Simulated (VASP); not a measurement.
# SbS2NF6 (C2/m) in VASP: a series of runs

SbS2NF6 is run at these levels: PBEsol; tasks: single point.

Program: VASP 6.6.1. These are calculated values, not measurements. Logs are shortened: lines on timing, memory, paths and dates and some standing lists are left out, and cuts for length are marked.

**1. The cell of the first run**

It takes space group C2/m (No. 12, monoclinic). Conventional cell: a = 9.563 Å, b = 6.841 Å, c = 5.405 Å, α = 90.00°, β = 92.07°, γ = 90.00°. Within 2.5 Å of Sb (site symmetry 2/m) lie 6 F at 1.90 to 1.91 Å. S (site symmetry m) has 1 N at 1.50 Å within 2.0 Å. Within 2.0 Å of N (site symmetry 2/m) lie 2 S at 1.50 Å. Within 2.5 Å of F (site symmetry m) lie 1 Sb at 1.90 Å. F (site symmetry 1) has 1 Sb at 1.91 Å within 2.5 Å.

**2. Single point, PBEsol**

The input, INCAR:

```
SYSTEM = SbS2NF6
ALGO = Normal
EDIFF = 1E-7
ENCUT = 520
GGA = PS
ISIF = 2
ISMEAR = 0
LASPH = .TRUE.
LCHARG = .TRUE.
LELF = .TRUE.
LREAL = .FALSE.
LVHAR = .TRUE.
LWAVE = .FALSE.
NBANDS = 43
NELM = 60
PREC = Accurate
SIGMA = 0.02
```

The input, KPOINTS:

```
k-points
0
G
  4 4 4
  0 0 0
```

The input, POSCAR:

```
SbS2NF6
1.0
    4.7814453891     -3.4203283316     -0.0167666671
    4.7814453891      3.4203283316     -0.0167666671
   -0.1760001046      0.0000000000      5.4023070670
Sb S N F
1 2 1 6
Direct
    0.0000000000      0.0000000000      0.0000000000
    0.6449995833      0.6449995833      0.6151357343
    0.3550004167      0.3550004167      0.3848642657
    0.5000000000      0.5000000000      0.5000000000
    0.1172039337      0.1172039337      0.7228068832
    0.8827960663      0.8827960663      0.2771931168
    0.3113984326      0.9188577105      0.1548223917
    0.0811422895      0.6886015674      0.8451776083
    0.6886015674      0.0811422895      0.8451776083
    0.9188577105      0.3113984326      0.1548223917
```

Potentials or basis: VASP PAW PBE potentials, release 64 (Sb, S, N, F).

On the command line:

```bash
$ cat potpaw_PBE.64/Sb/POTCAR potpaw_PBE.64/S/POTCAR potpaw_PBE.64/N/POTCAR potpaw_PBE.64/F/POTCAR > POTCAR
$ mpirun -np 1 vasp_std > vasp.out
```

OUTCAR:

```text
SYSTEM = SbS2NF6
   EDIFF = 1E-7
   ENCUT = 520
   GGA = PS
   ISIF = 2
   ISMEAR = 0
   LASPH = .TRUE.
   LREAL = .FALSE.
   NELM = 60
   PREC = Accurate

 ion  position               nearest neighbor table
   1  0.000  0.000  0.000-   5 1.90   6 1.90   7 1.91   8 1.91   9 1.91  10 1.91
   2  0.645  0.645  0.615-   4 1.50
   3  0.355  0.355  0.385-   4 1.50
   4  0.500  0.500  0.500-   2 1.50   3 1.50
   5  0.117  0.117  0.723-   1 1.90
   6  0.883  0.883  0.277-   1 1.90
   7  0.311  0.919  0.155-   1 1.91
   8  0.081  0.689  0.845-   1 1.91
   9  0.689  0.081  0.845-   1 1.91
  10  0.919  0.311  0.155-   1 1.91

  LATTYP: Found a base centered monoclinic cell.
 ALAT       =     9.5629495722
 B/A-ratio  =     0.7153291578
 C/A-ratio  =     0.5652203008
 COS(beta)  =    -0.0360659474

  Lattice vectors:

 A1 = (   4.7814453891,  -3.4203283316,  -0.0167666671)
 A2 = (   4.7814453891,   3.4203283316,  -0.0167666671)
 A3 = (  -0.1760001046,   0.0000000000,   5.4023070670)

Analysis of symmetry for initial positions (statically):
=====================================================================
 Subroutine PRICEL returns:
 Original cell was already a primitive cell.

 Routine SETGRP: Setting up the symmetry group for a
 base centered monoclinic supercell.

 Subroutine GETGRP returns: Found  4 space group operations
 (whereof  4 operations were pure point group operations)
 out of a pool of  4 trial point group operations.

The static configuration has the point symmetry C_2h.

Analysis of symmetry for dynamics (positions and initial velocities):
=====================================================================
 Subroutine PRICEL returns:
 Original cell was already a primitive cell.

 Routine SETGRP: Setting up the symmetry group for a
 base centered monoclinic supercell.

 Subroutine GETGRP returns: Found  4 space group operations
 (whereof  4 operations were pure point group operations)
 out of a pool of  4 trial point group operations.

The dynamic configuration has the point symmetry C_2h.

 Subroutine INISYM returns: Found  4 space group operations
 (whereof  4 operations are pure point group operations),
 and found     1 'primitive' translations

----------------------------------------------------------------------------------------

                                     Primitive cell

  volume of cell :     176.6797

  direct lattice vectors                    reciprocal lattice vectors
     4.781445389 -3.420328332 -0.016766667     0.104582838 -0.146184796  0.003407172
     4.781445389  3.420328332 -0.016766667     0.104582838  0.146184796  0.003407172
    -0.176000105  0.000000000  5.402307067     0.000649169  0.000000000  0.185127251

  length of vectors
     5.878872938  5.878872938  5.405173233     0.179775341  0.179775341  0.185128389

  position of ions in fractional coordinates (direct lattice)
     0.000000000  0.000000000  0.000000000
     0.644999583  0.644999583  0.615135734
     0.355000417  0.355000417  0.384864266
     0.500000000  0.500000000  0.500000000
     0.117203934  0.117203934  0.722806883
     0.882796066  0.882796066  0.277193117
     0.311398433  0.918857710  0.154822392
     0.081142290  0.688601567  0.845177608
     0.688601567  0.081142290  0.845177608
     0.918857710  0.311398433  0.154822392

  ion indices of the primitive-cell ions
   primitive index   ion index
                 1           1
                 2           2
                 3           3
                 4           4
                 5           5
                 6           6
                 7           7
                 8           8
                 9           9
                10          10

----------------------------------------------------------------------------------------

 KPOINTS: k-points

Automatic generation of k-mesh.
 Grid dimensions read from file:
 generate k-points for:    4    4    4

 Generating k-lattice:

  Cartesian coordinates                     Fractional coordinates (reciprocal lattice)
     0.026145709 -0.036546199  0.000851793     0.250000000 -0.000000000  0.000000000
     0.026145709  0.036546199  0.000851793    -0.000000000  0.250000000  0.000000000
     0.000162292  0.000000000  0.046281813     0.000000000  0.000000000  0.250000000

  Length of vectors
     0.044943835  0.044943835  0.046282097

  Shift w.r.t. Gamma in fractional coordinates (k-lattice)
     0.000000000  0.000000000  0.000000000

 Subroutine IBZKPT returns following result:
 ===========================================

 Found     24 irreducible k-points:

 Following reciprocal coordinates:
            Coordinates               Weight
  0.000000  0.000000  0.000000      1.000000
  0.250000  0.000000  0.000000      4.000000
  0.500000  0.000000  0.000000      2.000000
  0.250000  0.250000  0.000000      2.000000
  0.500000  0.250000  0.000000      4.000000
 -0.250000  0.250000  0.000000      2.000000
[... 16 lines left out ...]
 -0.250000  0.250000  0.500000      2.000000
  0.500000  0.500000  0.500000      1.000000
   k-points           NKPTS =     24   k-points in BZ     NKDIM =     24   number of bands    NBANDS=     43
   number of dos      NEDOS =    301   number of ions     NIONS =     10
   total plane-waves  NPLWV =  92160
   dimension x,y,z NGX =    48 NGY =   48 NGZ =   40
   dimension x,y,z NGXF=    96 NGYF=   96 NGZF=   80
   ions per type =               1   2   1   6
   NGX,Y,Z   is equivalent  to a cutoff of  13.57, 13.57, 12.30 a.u.
   NGXF,Y,Z  is equivalent  to a cutoff of  27.15, 27.15, 24.61 a.u.
 SYSTEM =  SbS2NF6
   PREC   = accura    normal or accurate (medium, high low for compatibility)
   ISTART =      0    job   : 0-new  1-cont  2-samecut
   ICHARG =      2    charge: 1-file 2-atom 10-const
   ISPIN  =      1    spin polarized calculation?
   LNONCOLLINEAR =      F non collinear calculations
   LSORBIT =      F    spin-orbit coupling
   LASPH  =      T    aspherical Exc in radial PAW
   ENCUT  =  520.0 eV  38.22 Ry    6.18 a.u.  10.93 10.93 10.05*2*pi/ulx,y,z
   NELM   =     60;   NELMIN=  2; NELMDL= -5     # of ELM steps
   EDIFF  = 0.1E-06   stopping-criterion for ELM
   LREAL  =      F    real-space projection
   EDIFFG = 0.1E-05   stopping-criterion for IOM
   NSW    =      0    number of steps for IOM
   IBRION =     -1    ionic relax: 0-MD 1-quasi-New 2-CG
   NFREE  =      0    steps in history (QN), initial steepest desc. (CG)
   ISIF   =      2    stress and relaxation
   ISYM   =      2    0-nonsym 1-usesym 2-fastsym
   POTIM  = 0.5000    time-step for ionic-motion
   TEBEG  =    0.0;   TEEND  =   0.0 temperature during run
   PSTRESS=    0.0 pullay stress
   NELECT =      64.0000    total number of electrons
   NUPDOWN=      -1.0000    fix difference up-down
   EMIN   =  10.00;   EMAX   =-10.00  energy-range for DOS
   EFERMI =   0.00;   METHOD = LEGACY
   ISMEAR =     0;   SIGMA  =   0.02  broadening in eV -4-tet -1-fermi 0-gaus
   EFERMI_NEDOS =   21; number of points for ismear=-14 and -15
   IALGO  =     38    algorithm
   IMIX   =      4    mixing-type and parameters
     AMIX     =   0.40;   BMIX     =  1.00
     AMIX_MAG =   1.60;   BMIX_MAG =  1.00
  volume/ion in A,a.u.               =      17.67       119.23
  Fermi-wavevector in a.u.,A,eV,Ry     =   1.167005  2.205319 18.529774  1.361900
  Thomas-Fermi vector in A             =   2.303511
   LORBIT       =      0    0 simple, 1 ext, 2 COOP (PROOUT), +10 PAW based schemes
   GGA     = PS    functional components
   LHFCALC =     F    Hartree Fock is set to
   AEXX    =    0.0000 exact exchange contribution
   IVDW    =     0    specifies the selected vdW correction
   LEPSILON=     F    determine dielectric tensor
   LRPA    =     F    only Hartree local field effects (RPA)
 non-spin polarized calculation
 Gauss-broadening in eV      SIGMA  =   0.02
  energy-cutoff  :      520.00
  volume of cell :      176.68
 maximum number of plane-waves:      4786
 NGX is ok and might be reduce to    48
   NGX = 21   NGY = 21   NGZ = 21

 number of electron      64.0000017 magnetization

 Free energy of the ion-electron system (eV)
  ---------------------------------------------------
  ext. energy  EPLUGINS =         0.00000000
  ---------------------------------------------------
  free energy    TOTEN  =       -48.91492752 eV

  energy without entropy =      -48.91492752  energy(sigma->0) =      -48.91492752

 E-fermi :  -0.9320     XC(G=0):  -8.3671

 val. band max:       -1.0909873530   @ k =   0.5000   0.5000   0.0000
 cond. band min:       1.5104039089   @ k =   0.5000   0.5000   0.0000
 fundamental gap:      2.6013912619
 Fermi energy:        -0.9320026493

 k-point     1 :       0.0000    0.0000    0.0000
  band No.  band energies     occupation
      1     -23.2650      2.00000
      2     -22.3906      2.00000
      3     -22.3641      2.00000
      4     -22.2573      2.00000
      5     -21.8276      2.00000
      6     -21.7140      2.00000
[... 35 lines left out ...]
     42       9.3391      0.00000
     43       9.7317      0.00000

 k-point     2 :       0.2500    0.0000    0.0000
  band No.  band energies     occupation
      1     -23.2551      2.00000
      2     -22.3994      2.00000
      3     -22.3709      2.00000
      4     -22.2568      2.00000
      5     -21.8215      2.00000
      6     -21.7170      2.00000
[... 35 lines left out ...]
     42       9.1344      0.00000
     43       9.9544      0.00000

 k-point     3 :       0.5000    0.0000    0.0000
  band No.  band energies     occupation
      1     -23.2448      2.00000
      2     -22.4126      2.00000
      3     -22.3746      2.00000
      4     -22.2554      2.00000
      5     -21.8159      2.00000
      6     -21.7201      2.00000
[... 919 lines left out ...]
      6     -21.7276      2.00000
[... 35 lines left out ...]
     42       9.3702      0.00000
     43      10.3167      0.00000

 k-point    24 :       0.5000    0.5000    0.5000
  band No.  band energies     occupation
      1     -23.2014      2.00000
      2     -22.4192      2.00000
      3     -22.3881      2.00000
      4     -22.2854      2.00000
      5     -21.8025      2.00000
      6     -21.7370      2.00000
[... 35 lines left out ...]
     42      10.2485      0.00000
     43      10.4484      0.00000

------------------------ aborting loop because EDIFF is reached ----------------------------------------

  FORCE on cell =-STRESS in cart. coord.  units (eV):
  Direction    XX          YY          ZZ          XY          YZ          ZX
  --------------------------------------------------------------------------------------
  -------------------------------------------------------------------------------------
  Total       -1.1166798     -0.0429728     -0.2252182      0.0000000      0.0000000     -0.5235042
  in kB      -10.1263418     -0.3896887     -2.0423370      0.0000000      0.0000000     -4.7472723
  external PRESSURE =      -4.1861225 kB  Pullay stress =       0.0000000 kB

 VOLUME and BASIS-vectors are now :
 -----------------------------------------------------------------------------
  energy-cutoff  :      520.00
  volume of cell :      176.68
      direct lattice vectors                 reciprocal lattice vectors
     4.781445389 -3.420328332 -0.016766667     0.104582838 -0.146184796  0.003407172
     4.781445389  3.420328332 -0.016766667     0.104582838  0.146184796  0.003407172
    -0.176000105  0.000000000  5.402307067     0.000649169  0.000000000  0.185127251

 POSITION                                       TOTAL-FORCE (eV/Angst)
 -----------------------------------------------------------------------------------
      0.00000      0.00000      0.00000         0.000000     -0.000000      0.000000
      6.05980      0.00000      3.30152        -0.419995     -0.000000     -0.193811
      3.32709      0.00000      2.06725         0.419995     -0.000000      0.193811
      4.69345      0.00000      2.68439         0.000000     -0.000000      0.000000
      0.99359      0.00000      3.90089         0.059858     -0.000000     -0.074966
      8.39330      0.00000      1.46788        -0.059858     -0.000000      0.074966
      5.85515      2.07771      0.81577         0.041310     -0.052936      0.031606
      3.53174      2.07771      4.55300        -0.041310     -0.052936     -0.031606
      3.53174     -2.07771      4.55300        -0.041310      0.052936     -0.031606
      5.85515     -2.07771      0.81577         0.041310      0.052936      0.031606
 -----------------------------------------------------------------------------------
    total drift:                                0.000000      0.000000      0.000000

  FREE ENERGIE OF THE ION-ELECTRON SYSTEM (eV)
  ---------------------------------------------------
  free  energy   TOTEN  =       -48.9149275215 eV

  energy  without entropy=      -48.9149275215  energy(sigma->0) =      -48.91492752
```

Wall time 3.8 min (1 thread of Oxide Virtual Turin-like, shared host); peak memory 0.35 GiB.

Results:

```
Free energy            : -48.9149 eV
Pressure               : -0.4 GPa
Largest force          : 0.463 eV/Å
Band gap on the k mesh : 2.60 eV
```

Forces on the atoms (eV/Å):
```
Sb   0.000  0.000  0.000
S   -0.420  0.000 -0.194
S    0.420  0.000  0.194
N    0.000  0.000  0.000
F    0.060  0.000 -0.075
F   -0.060  0.000  0.075
F    0.041 -0.053  0.032
F   -0.041 -0.053 -0.032
F   -0.041  0.053 -0.032
F    0.041  0.053  0.032
```

Stress tensor (GPa, compression positive):
```
-1.01  0.00 -0.47
 0.00 -0.04  0.00
-0.47  0.00 -0.20
```

Levels at points of the mesh, in eV from the valence-band top:
```
           k point  band 30  band 31  band 32  band 33  band 34  band 35
(0.00, 0.00, 0.00)    -1.40    -0.22    -0.13     2.87     3.09     4.21
(0.50, 0.00, 0.00)    -1.29    -0.30    -0.15     2.63     2.98     4.66
(0.50, 0.50, 0.00)    -1.29    -0.13     0.00     2.60     2.78     4.43
(0.00, 0.00, 0.50)    -1.28    -0.25    -0.25     2.70     3.08     4.75
(0.50, 0.00, 0.50)    -1.28    -0.21    -0.09     2.62     2.98     4.68
(0.50, 0.50, 0.50)    -1.26    -0.10    -0.04     2.69     2.75     4.83
```

Caveat: the PAW data sets were made with another functional, which shifts forces and pressure a little; spin-orbit coupling is left out, which moves the levels of the heavy elements. A k mesh can miss the band edges.

**3. Single point, PBEsol**

This run uses another cell than the first one, of 18.74 Å³/atom.

The input, INCAR:

```
  ALGO = Normal
  EDIFF = 1E-6
  ENCUT = 520
  GGA = PS
  ISIF = 2
  ISMEAR = 0
  LASPH = True
  LCHARG = True
  LELF = True
  LREAL = False
  LVHAR = True
  LWAVE = False
  NBANDS = 43
  NELM = 100
  PREC = Accurate
  SIGMA = 0.1
```

The input, KPOINTS:

```
k-points
0
Gamma
  4 4 4
```

The input, POSCAR:

```
SbS2NF6
1.0
    4.9052270000     -3.4667420000      0.0000000000
    4.9052270000      3.4667420000      0.0000000000
   -0.1612350000      0.0000000000      5.5099870000
Sb S N F
1 2 1 6
Direct
    0.0000000000      0.0000000000      0.0000000000
    0.6401720000      0.6401720000      0.6134070000
    0.3598280000      0.3598280000      0.3865930000
    0.5000000000      0.5000000000      0.5000000000
    0.1132480000      0.1132480000      0.7219230000
    0.8867520000      0.8867520000      0.2780770000
    0.3094340000      0.9180400000      0.1489010000
    0.0819600000      0.6905660000      0.8510990000
    0.6905660000      0.0819600000      0.8510990000
    0.9180400000      0.3094340000      0.1489010000
```

Potentials or basis: VASP PAW PBE potentials, release 64 (Sb, S, N, F).

On the command line:

```bash
$ cat potpaw_PBE.64/Sb/POTCAR potpaw_PBE.64/S/POTCAR potpaw_PBE.64/N/POTCAR potpaw_PBE.64/F/POTCAR > POTCAR
$ mpirun -np 1 vasp_std > vasp.out
```

It took 4.2 min on 1 thread of Oxide Virtual Turin-like, shared host; peak memory 0.37 GiB.

It converged, with:

| Item | Value |
| --- | --- |
| Free energy | -48.8842 eV |
| Pressure | -1.8 GPa |
| Largest force | 0.276 eV/Å |
| Band gap on the k mesh | 2.67 eV |

Forces in eV/Å, atoms in the order of the input:
```
Sb   0.000  0.000  0.000
S   -0.099  0.000 -0.064
S    0.099  0.000  0.064
N    0.000  0.000  0.000
F   -0.154  0.000  0.228
F    0.154  0.000 -0.228
F   -0.150  0.208 -0.098
F    0.150  0.208  0.098
F    0.150 -0.208  0.098
F   -0.150 -0.208 -0.098
```

Stress tensor (GPa, compression positive):
```
-2.13  0.00 -0.22
 0.00 -1.63  0.00
-0.22  0.00 -1.73
```

Levels at points of the mesh, in eV from the valence-band top:
```
           k point  band 30  band 31  band 32  band 33  band 34  band 35
(0.00, 0.00, 0.00)    -1.14    -0.19    -0.11     2.93     3.10     4.20
(0.50, 0.00, 0.00)    -1.04    -0.26    -0.13     2.69     3.01     4.60
(0.50, 0.50, 0.00)    -1.04    -0.12     0.00     2.67     2.84     4.42
(0.00, 0.00, 0.50)    -1.02    -0.23    -0.21     2.77     3.09     4.68
(0.50, 0.00, 0.50)    -1.01    -0.19    -0.08     2.68     3.01     4.64
(0.50, 0.50, 0.50)    -1.01    -0.09    -0.03     2.74     2.80     4.77
```

Caveat: the PAW data sets were made with another functional, which shifts forces and pressure a little; spin-orbit coupling is left out, which moves the levels of the heavy elements. A k mesh can miss the band edges.
